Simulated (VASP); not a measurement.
## MnF2 with LDA + U: from relaxation to properties

Aim: relax MnF2 with LDA + U, compute its properties on that cell and hold them against experiment. The steps: magnetic order: ferromagnetic, magnetic order: antiferromagnetic within the cell, magnetic order: antiferromagnetic, q = (0, 0, 1/2), magnetic order: antiferromagnetic, q = (1/2, 1/2, 1/2), magnetic order: antiferromagnetic, q = (1/2, 1/2, 0), the orders side by side, relaxing cell and atoms (LDA + U), second relaxation, density, ELF and potential (LDA + U), band structure (LDA + U), total and projected DOS (LDA + U), zone-centre phonons (LDA + U), optical spectrum (LDA + U), core-level energies (LDA + U) and bands along the symmetry lines (LDA + U), changed input. The start is a cell from a database of measured crystal structures.

Program: VASP 6.6.1. Level of theory: LDA, DFT+U (Mn d 5 eV), spin-polarised from a ferromagnetic start; plane waves and PAW (Mn_pv, F), in the first sound run; inputs show where later runs differ. Results are calculated unless marked as measured.

Experimental background.

For MnF2, tetragonal rutile type (bulk crystal), “SENJU: a new time-of-flight single-crystal neutron diffractometer at J-PARC” (2016, pmc:4762571) quotes earlier work: lattice constant a (a = b, quoted cell parameter) 4.874 Å [literature cell parameter quoted as background; measurement temperature not stated].

For MnF2, rutile, antiferromagnetic (literature value), “Elastic and magnetic effects on the infrared phonon spectra of MnF2” (2009, arxiv:0910.3137) quotes earlier work: Raman mode (Eg) 246.7 cm⁻¹ at 5 K [literature value from another sample]; Raman mode (A1g) 346.8 cm⁻¹ at 5 K [literature value from another sample]; infrared mode (Eu(1) TO) 158.5 cm⁻¹ at 300 K; infrared mode (Eu(2) TO) 255.1 cm⁻¹ at 300 K [weak mode, oscillator strength only 0.09]; infrared mode (A2u TO) 289.6 cm⁻¹ at 300 K; infrared mode (Eu(3) TO) 357.9 cm⁻¹ at 300 K.

## Step 1: Set-up

The structure is tetragonal, space group P4_2/mnm (No. 136). Conventional cell: a = 4.874 Å, b = 4.874 Å, c = 3.311 Å, α = 90.00°, β = 90.00°, γ = 90.00°. Nearest to Mn lie 6 F at 2.10 to 2.13 Å. Nearest to F lie 3 Mn at 2.10 to 2.13 Å. Farther neighbours and most contacts between anions are not listed.

Structure file:

```xyz
6
Lattice="4.8738 0.0000 0.0000 0.0000 4.8738 0.0000 0.0000 0.0000 3.3107" Properties=species:S:1:pos:R:3 pbc="T T T"
Mn    0.0000    0.0000    0.0000
Mn    2.4369    2.4369    1.6554
F     1.4880    1.4880    0.0000
F     0.9489    3.9249    1.6554
F     3.3858    3.3858    0.0000
F     3.9249    0.9489    1.6554
```

## Step 2: Magnetic order: ferromagnetic

The properties of a magnet depend on its order, so a few collinear patterns are compared first on the cell as listed, beginning with all moments parallel. LDA, the lowest rung, knows the local density alone. A Hubbard U penalises fractional filling of the localised shell, which semilocal functionals favour.

The input, INCAR:

```
SYSTEM = MnF2
PREC = Accurate
ENCUT = 520
EDIFF = 1E-06
NELM = 100
ISMEAR = 0
SIGMA = 0.05
LREAL = .FALSE.
ALGO = Normal
GGA = CA
NBANDS = 41
ISPIN = 2
MAGMOM = 4 4 0 0 0 0
LDAU = .TRUE.
LDAUTYPE = 2
LDAUL = 2 -1
LDAUU = 5 0
LDAUJ = 0 0
LDAUPRINT = 1
LASPH = .TRUE.
LMAXMIX = 4
LORBIT = 11
LWAVE = .FALSE.
LCHARG = .FALSE.
KPAR = 8
ISIF = 2
```

The input, POSCAR:

```
MnF2
1.0
    4.8738000000      0.0000000000      0.0000000000
    0.0000000000      4.8738000000      0.0000000000
    0.0000000000      0.0000000000      3.3107000000
Mn F
2 4
Direct
    0.0000000000      0.0000000000      0.0000000000
    0.5000000000      0.5000000000      0.5000000000
    0.3053000000      0.3053000000      0.0000000000
    0.1947000000      0.8053000000      0.5000000000
    0.6947000000      0.6947000000      0.0000000000
    0.8053000000      0.1947000000      0.5000000000
```

The input, KPOINTS:

```
Automatic mesh
0
Gamma
5 5 7
0 0 0
```

Potentials, in the order of the species: Mn_pv and F (LDA family, release 64).

The run is started by

```sh
> mpirun -np 8 vasp_std
```

Output:

```text
[banner, memory and clock lines left out]
running    8 mpi-ranks, on    1 nodes
 distrk:  each k-point on    1 cores,    8 groups
 distr:  one band on    1 cores,    1 groups

 POSCAR found type information on POSCAR MnF
 POSCAR found :  2 types and       6 ions
|                                                                             |
|           W    W    AA    RRRRR   N    N  II  N    N   GGGG   !!!           |
|           W    W   A  A   R    R  NN   N  II  NN   N  G    G  !!!           |
|           W    W  A    A  R    R  N N  N  II  N N  N  G       !!!           |
|           W WW W  AAAAAA  RRRRR   N  N N  II  N  N N  G  GGG   !            |
|           WW  WW  A    A  R   R   N   NN  II  N   NN  G    G                |
|           W    W  A    A  R    R  N    N  II  N    N   GGGG   !!!           |
|                                                                             |
|     For optimal performance we recommend to set                             |
|       NCORE = 2 up to number-of-cores-per-socket                            |
|     NCORE specifies how many cores store one orbital (NPAR=cpu/NCORE).      |
|     This setting can greatly improve the performance of VASP for DFT.       |
|     The default, NCORE=1 might be grossly inefficient on modern             |
|     multi-core architectures or massively parallel machines. Do your        |
|     Unfortunately you need to use the default for GW and RPA                |
|     calculations (for HF NCORE is supported but not extensively tested      |
|     yet).                                                                   |
|                                                                             |

 LDA part: xc-table for (Slater(with rela. corr.)+CA(PZ))
 , standard interpolation
 POSCAR, INCAR and KPOINTS ok, starting setup
 FFT: planning ... GRIDC
 FFT: planning ... GRID_SOFT
 FFT: planning ... GRID
 WAVECAR not read
 entering main loop
       N       E                     dE             d eps       ncg     rms          rms(c)
DAV:   1     0.678184921959E+03    0.67818E+03   -0.29653E+04  3960   0.150E+03
DAV:   2     0.224755895350E+02   -0.65571E+03   -0.60906E+03  4057   0.451E+02
DAV:   3    -0.375460145914E+02   -0.60022E+02   -0.59234E+02  4555   0.149E+02
DAV:   4    -0.385272233369E+02   -0.98121E+00   -0.98000E+00  4155   0.208E+01
DAV:   5    -0.385384769870E+02   -0.11254E-01   -0.11253E-01  4542   0.221E+00    0.223E+01
DAV:   6    -0.383841915699E+02    0.15429E+00   -0.15999E+01  4437   0.317E+01    0.181E+01
DAV:   7    -0.395337682373E+02   -0.11496E+01   -0.18644E+00  4135   0.135E+01    0.109E+01
DAV:   8    -0.393142010330E+02    0.21957E+00   -0.28884E-01  4469   0.563E+00    0.805E+00
DAV:   9    -0.397142634822E+02   -0.40006E+00   -0.97364E-02  4465   0.309E+00    0.810E-01
DAV:  10    -0.397231220557E+02   -0.88586E-02   -0.15216E-02  4283   0.790E-01    0.287E-01
DAV:  11    -0.397228222362E+02    0.29982E-03   -0.18653E-03  4248   0.291E-01    0.128E-01
DAV:  12    -0.397229876592E+02   -0.16542E-03   -0.26751E-04  4442   0.146E-01    0.517E-02
DAV:  13    -0.397230032293E+02   -0.15570E-04   -0.37006E-05  4261   0.451E-02    0.226E-02
DAV:  14    -0.397230036278E+02   -0.39853E-06   -0.55235E-06  4421   0.150E-02
   1 F= -.39723004E+02 E0= -.39723004E+02  d E =-.536010E-16  mag=    10.0000
```

The job ended after 15 s (8 MPI ranks of Intel Xeon 6975P-C (Granite Rapids), shared host; peak memory 2 GiB).

Lines that name or quote the potential files are left out of all logs, and their timing lines are given in words.

From OUTCAR (step 2):

```text
ion  position               nearest neighbor table
   1  0.000  0.000  0.000-   3 2.10   5 2.10   4 2.13   6 2.13   4 2.13   6 2.13
   2  0.500  0.500  0.500-   4 2.10   6 2.10   5 2.13   3 2.13   3 2.13   5 2.13
   3  0.305  0.305  0.000-   1 2.10   2 2.13   2 2.13
   4  0.195  0.805  0.500-   2 2.10   1 2.13   1 2.13
   5  0.695  0.695  0.000-   1 2.10   2 2.13   2 2.13
   6  0.805  0.195  0.500-   2 2.10   1 2.13   1 2.13

  LATTYP: Found a simple tetragonal cell.
 ALAT       =     4.8738000000
 C/A-ratio  =     0.6792851574

 Subroutine GETGRP returns: Found 16 space group operations
 (whereof  8 operations were pure point group operations)

The static configuration has the point symmetry D_2h.
 The point group associated with its full space group is D_4h.

 Found     24 irreducible k-points:

   k-points           NKPTS =     24   k-points in BZ     NKDIM =     24   number of bands    NBANDS=     41

   dimension x,y,z NGX =    36 NGY =   36 NGZ =   28
   dimension x,y,z NGXF=    72 NGYF=   72 NGZF=   56

   ENCUT  =  520.0 eV  38.22 Ry    6.18 a.u.   9.06  9.06  6.16*2*pi/ulx,y,z

   NELECT =      54.0000    total number of electrons

 k-points in reciprocal lattice and weights: Automatic mesh
   0.00000000  0.00000000  0.00000000       0.006
   0.20000000  0.00000000  0.00000000       0.023
   0.40000000  0.00000000  0.00000000       0.023
   0.20000000  0.20000000  0.00000000       0.023
   0.40000000  0.20000000  0.00000000       0.046
   0.40000000  0.40000000  0.00000000       0.023
   0.00000000  0.00000000  0.14285714       0.011
   0.20000000  0.00000000  0.14285714       0.046
   0.40000000  0.00000000  0.14285714       0.046
[...]
0.40000000  0.20000000  0.42857143       0.091
   0.40000000  0.40000000  0.42857143       0.046

atom =   1  type =  1  l = 2

 onsite density matrix

spin component  1

  0.9715  0.0000 -0.0202  0.0000 -0.0000
  0.0000  0.9661  0.0000 -0.0174  0.0000
 -0.0202  0.0000  0.9608  0.0000 -0.0000
  0.0000 -0.0174  0.0000  0.9661  0.0000
 -0.0000  0.0000 -0.0000  0.0000  0.9484

spin component  2

  0.0437  0.0000 -0.0240  0.0000  0.0000
  0.0000  0.0361  0.0000 -0.0212  0.0000
 -0.0240  0.0000  0.0296  0.0000  0.0000
  0.0000 -0.0212  0.0000  0.0361  0.0000
  0.0000  0.0000  0.0000  0.0000  0.0136

 occupancies and eigenvectors

  o =  0.0117  v =  0.0000  0.0000  0.0000  0.0000  0.0000 -0.5995 -0.0000 -0.8003  0.0000  0.0000      0.0000  0.0000  0.0000  0.0000  0.0000  0.0000  0.0000  0.0000  0.0000  0.0000
  o =  0.0136  v =  0.0000  0.0000  0.0000  0.0000  0.0000 -0.0000  0.0000 -0.0000  0.0000 -1.0000      0.0000  0.0000  0.0000  0.0000  0.0000  0.0000  0.0000  0.0000  0.0000  0.0000
  o =  0.0148  v =  0.0000  0.0000  0.0000  0.0000  0.0000  0.0000 -0.7071  0.0000 -0.7071 -0.0000      0.0000  0.0000  0.0000  0.0000  0.0000  0.0000  0.0000  0.0000  0.0000  0.0000
  o =  0.0573  v =  0.0000  0.0000  0.0000  0.0000  0.0000  0.0000 -0.7071  0.0000  0.7071 -0.0000      0.0000  0.0000  0.0000  0.0000  0.0000  0.0000  0.0000  0.0000  0.0000  0.0000
  o =  0.0616  v =  0.0000  0.0000  0.0000  0.0000  0.0000 -0.8003 -0.0000  0.5995  0.0000  0.0000      0.0000  0.0000  0.0000  0.0000  0.0000  0.0000  0.0000  0.0000  0.0000  0.0000
  o =  0.9452  v = -0.6099  0.0000 -0.7925  0.0000 -0.0000  0.0000  0.0000  0.0000  0.0000  0.0000      0.0000  0.0000  0.0000  0.0000  0.0000  0.0000  0.0000  0.0000  0.0000  0.0000
  o =  0.9484  v =  0.0000 -0.0000 -0.0000 -0.0000  1.0000  0.0000  0.0000  0.0000  0.0000  0.0000      0.0000  0.0000  0.0000  0.0000  0.0000  0.0000  0.0000  0.0000  0.0000  0.0000
  o =  0.9487  v =  0.0000  0.7071 -0.0000  0.7071  0.0000  0.0000  0.0000  0.0000  0.0000  0.0000      0.0000  0.0000  0.0000  0.0000  0.0000  0.0000  0.0000  0.0000  0.0000  0.0000
  o =  0.9835  v =  0.0000  0.7071 -0.0000 -0.7071  0.0000  0.0000  0.0000  0.0000  0.0000  0.0000      0.0000  0.0000  0.0000  0.0000  0.0000  0.0000  0.0000  0.0000  0.0000  0.0000
  o =  0.9870  v = -0.7925  0.0000  0.6099  0.0000  0.0000  0.0000  0.0000  0.0000  0.0000  0.0000      0.0000  0.0000  0.0000  0.0000  0.0000  0.0000  0.0000  0.0000  0.0000  0.0000

atom =   2  type =  1  l = 2

 onsite density matrix

spin component  1

  0.9715  0.0000  0.0202  0.0000 -0.0000
  0.0000  0.9661  0.0000  0.0174  0.0000
  0.0202  0.0000  0.9608  0.0000 -0.0000
  0.0000  0.0174  0.0000  0.9661  0.0000
 -0.0000  0.0000 -0.0000  0.0000  0.9484

spin component  2

  0.0437  0.0000  0.0240  0.0000  0.0000
  0.0000  0.0361  0.0000  0.0212  0.0000
  0.0240  0.0000  0.0296  0.0000 -0.0000
  0.0000  0.0212  0.0000  0.0361  0.0000
  0.0000  0.0000 -0.0000  0.0000  0.0136

 occupancies and eigenvectors

  o =  0.0117  v =  0.0000  0.0000  0.0000  0.0000  0.0000 -0.5995 -0.0000  0.8003  0.0000  0.0000      0.0000  0.0000  0.0000  0.0000  0.0000  0.0000  0.0000  0.0000  0.0000  0.0000
  o =  0.0136  v =  0.0000  0.0000  0.0000  0.0000  0.0000 -0.0000  0.0000  0.0000  0.0000 -1.0000      0.0000  0.0000  0.0000  0.0000  0.0000  0.0000  0.0000  0.0000  0.0000  0.0000
  o =  0.0148  v =  0.0000  0.0000  0.0000  0.0000  0.0000  0.0000 -0.7071  0.0000  0.7071 -0.0000      0.0000  0.0000  0.0000  0.0000  0.0000  0.0000  0.0000  0.0000  0.0000  0.0000
  o =  0.0573  v =  0.0000  0.0000  0.0000  0.0000  0.0000  0.0000 -0.7071  0.0000 -0.7071 -0.0000      0.0000  0.0000  0.0000  0.0000  0.0000  0.0000  0.0000  0.0000  0.0000  0.0000
  o =  0.0616  v =  0.0000  0.0000  0.0000  0.0000  0.0000 -0.8003 -0.0000 -0.5995  0.0000  0.0000      0.0000  0.0000  0.0000  0.0000  0.0000  0.0000  0.0000  0.0000  0.0000  0.0000
  o =  0.9452  v = -0.6099  0.0000  0.7925  0.0000 -0.0000  0.0000  0.0000  0.0000  0.0000  0.0000      0.0000  0.0000  0.0000  0.0000  0.0000  0.0000  0.0000  0.0000  0.0000  0.0000
  o =  0.9484  v =  0.0000 -0.0000 -0.0000  0.0000 -1.0000  0.0000  0.0000  0.0000  0.0000  0.0000      0.0000  0.0000  0.0000  0.0000  0.0000  0.0000  0.0000  0.0000  0.0000  0.0000
  o =  0.9487  v =  0.0000  0.7071  0.0000 -0.7071 -0.0000  0.0000  0.0000  0.0000  0.0000  0.0000      0.0000  0.0000  0.0000  0.0000  0.0000  0.0000  0.0000  0.0000  0.0000  0.0000
  o =  0.9835  v =  0.0000 -0.7071  0.0000 -0.7071  0.0000  0.0000  0.0000  0.0000  0.0000  0.0000      0.0000  0.0000  0.0000  0.0000  0.0000  0.0000  0.0000  0.0000  0.0000  0.0000
  o =  0.9870  v = -0.7925  0.0000 -0.6099  0.0000  0.0000  0.0000  0.0000  0.0000  0.0000  0.0000      0.0000  0.0000  0.0000  0.0000  0.0000  0.0000  0.0000  0.0000  0.0000  0.0000

 average (electrostatic) potential at core
       1 -71.8567       2 -71.8567       3 -76.9562       4 -76.9562       5 -76.9562
       6 -76.9562

 E-fermi :   1.8204

 spin component 1
 k-point     1 :       0.0000    0.0000    0.0000
  band No.  band energies     occupation
    ...
     28      -0.7245      1.00000
     29      -0.0978      1.00000
     30       1.0002      1.00000
     31       1.0002      1.00000
     32       1.5557      1.00000
     33       3.9764      0.00000
     34       9.2596      0.00000
     35       9.2596      0.00000
     36      10.6850      0.00000
     37      12.0801      0.00000
    ...

 k-point     2 :       0.2000    0.0000    0.0000
  band No.  band energies     occupation
    ...
     28      -0.4305      1.00000
     29      -0.1753      1.00000
     30       0.9472      1.00000
     31       0.9602      1.00000
     32       1.4128      1.00000
     33       4.4599      0.00000
     34       8.4566      0.00000
     35       9.5205      0.00000
     36      10.9274      0.00000
     37      12.6002      0.00000
    ...

 k-point     3 :       0.4000    0.0000    0.0000
  band No.  band energies     occupation
    ...
     28      -0.4083      1.00000
     29       0.3118      1.00000
     30       0.8656      1.00000
     31       0.8804      1.00000
     32       0.9779      1.00000
     33       5.6341      0.00000
     34       7.0685      0.00000
     35      10.1879      0.00000
     36      10.8179      0.00000
     37      12.6008      0.00000
    ...

 k-point     4 :       0.2000    0.2000    0.0000
  band No.  band energies     occupation
    ...
     28      -0.2821      1.00000
     29      -0.2232      1.00000
     30       0.8724      1.00000
     31       0.9981      1.00000
     32       1.2512      1.00000
     33       4.9115      0.00000
     34       8.5646      0.00000
     35       8.8791      0.00000
     36      10.9922      0.00000
     37      12.7961      0.00000
    ...

 k-point     5 :       0.4000    0.2000    0.0000
  band No.  band energies     occupation
    ...
     28      -0.3657      1.00000
     29       0.2087      1.00000
     30       0.8028      1.00000
     31       0.8718      1.00000
     32       0.9518      1.00000
     33       6.0075      0.00000
     34       7.3573      0.00000
     35       9.4262      0.00000
     36      10.2956      0.00000
     37      13.0355      0.00000
    ...

 k-point     6 :       0.4000    0.4000    0.0000
  band No.  band energies     occupation
    ...
     28      -0.3431      1.00000
     29       0.1764      1.00000
     30       0.4307      1.00000
     31       0.9499      1.00000
     32       0.9947      1.00000
     33       6.9321      0.00000
     34       7.9142      0.00000
     35       8.4103      0.00000
     36       9.2309      0.00000
     37      14.1677      0.00000
    ...

  Total       -1.9088386     -1.9088386     -2.3568928      0.0000000      0.0000000      0.0000000
  in kB      -38.8888020    -38.8888020    -48.0170161      0.0000000      0.0000000      0.0000000
  external PRESSURE =     -41.9315401 kB  Pullay stress =       0.0000000 kB

  energy-cutoff  :      520.00
  volume of cell :       78.64
      direct lattice vectors                 reciprocal lattice vectors
     4.873800000  0.000000000  0.000000000     0.205178711  0.000000000  0.000000000
     0.000000000  4.873800000  0.000000000     0.000000000  0.205178711  0.000000000
     0.000000000  0.000000000  3.310700000     0.000000000  0.000000000  0.302050926

 POSITION                                       TOTAL-FORCE (eV/Angst)
 -----------------------------------------------------------------------------------
      0.00000      0.00000      0.00000         0.000000      0.000000      0.000000
      2.43690      2.43690      1.65535         0.000000      0.000000      0.000000
      1.48797      1.48797      0.00000         0.021168      0.021168     -0.000000
      0.94893      3.92487      1.65535        -0.021168      0.021168     -0.000000
      3.38583      3.38583      0.00000        -0.021168     -0.021168      0.000000
      3.92487      0.94893      1.65535         0.021168     -0.021168      0.000000
 -----------------------------------------------------------------------------------
    total drift:                                0.000000      0.000000      0.000000

  FREE ENERGIE OF THE ION-ELECTRON SYSTEM (eV)
  ---------------------------------------------------
  free  energy   TOTEN  =       -39.7230036278 eV

  energy  without entropy=      -39.7230036278  energy(sigma->0) =      -39.72300363

 total charge
# of ion       s       p       d       tot
------------------------------------------
    1        0.172   6.153   4.953  11.278
    2        0.172   6.153   4.953  11.278
    3        1.724   4.351   0.000   6.075
    4        1.724   4.351   0.000   6.075
    5        1.724   4.351   0.000   6.075
    6        1.724   4.351   0.000   6.075
--------------------------------------------------
tot          7.241  29.710   9.906  46.857

 magnetization (x)
# of ion       s       p       d       tot
------------------------------------------
    1        0.020   0.018   4.645   4.682
    2        0.020   0.018   4.645   4.682
    3        0.006   0.049   0.000   0.055
    4        0.006   0.049   0.000   0.055
    5        0.006   0.049   0.000   0.055
    6        0.006   0.049   0.000   0.055
--------------------------------------------------
tot          0.063   0.230   9.289   9.583

[... 6 further parts left out ...]
```

The gap is read on the k-mesh alone, so it is an upper bound where the band edges lie off the mesh. At this level the cell is under a tension of 4.2 GPa, so at these settings it is away from equilibrium.

This step gave:

| Quantity | Value |
| --- | --- |
| SCF cycles | 14 |
| electrons | 54 |
| bands | 41 |
| irreducible k-points | 24 |
| symmetry operations | 16 |
| free energy (TOTEN) | -39.72 eV |
| Fermi energy | 1.820 eV |
| pressure | -4.193 GPa |
| moment of the cell, from the last line of the log | 10 μB |
| metallic | no |
| valence top at k | 0, 0, 0 |
| conduction bottom at k | 0, 0, 0 |
| least direct gap at k | 0, 0, 0 |
| gap on the k-mesh | 2.421 eV |
| least direct gap on the k-mesh | 2.421 eV |

Spin moment in the PAW sphere by atom:

| atom | spin moment in the PAW sphere (μB) |
| --- | --- |
| Mn1 | 4.68 |
| Mn2 | 4.68 |
| F3 | 0.06 |
| F4 | 0.06 |
| F5 | 0.06 |
| F6 | 0.06 |

The run ends ferromagnetic with a largest moment of 4.68 μB, and the mesh shows a gap of 2.42 eV.

(Part 1 of 14 ends here.)

[Lines on the potential files, build, host, timing and source positions are cut from VASP's logs without a mark.]

[Logs are printed without paths, hosts, clocks, repeated set-up lines and the standing remarks that a program may print on its own settings, such as how far it seeks lower states.]

[Hosts, paths, dates, database ids (printed as entryN), source tags and the programs' standing remarks are cut or masked in the printed files.]

[A measured line is paired with the nearest computed mode of its activity, which favours agreement.]

[In band tables of VASP the shares of atoms and orbitals are scaled to a sum of 1 inside the atoms' spheres.]
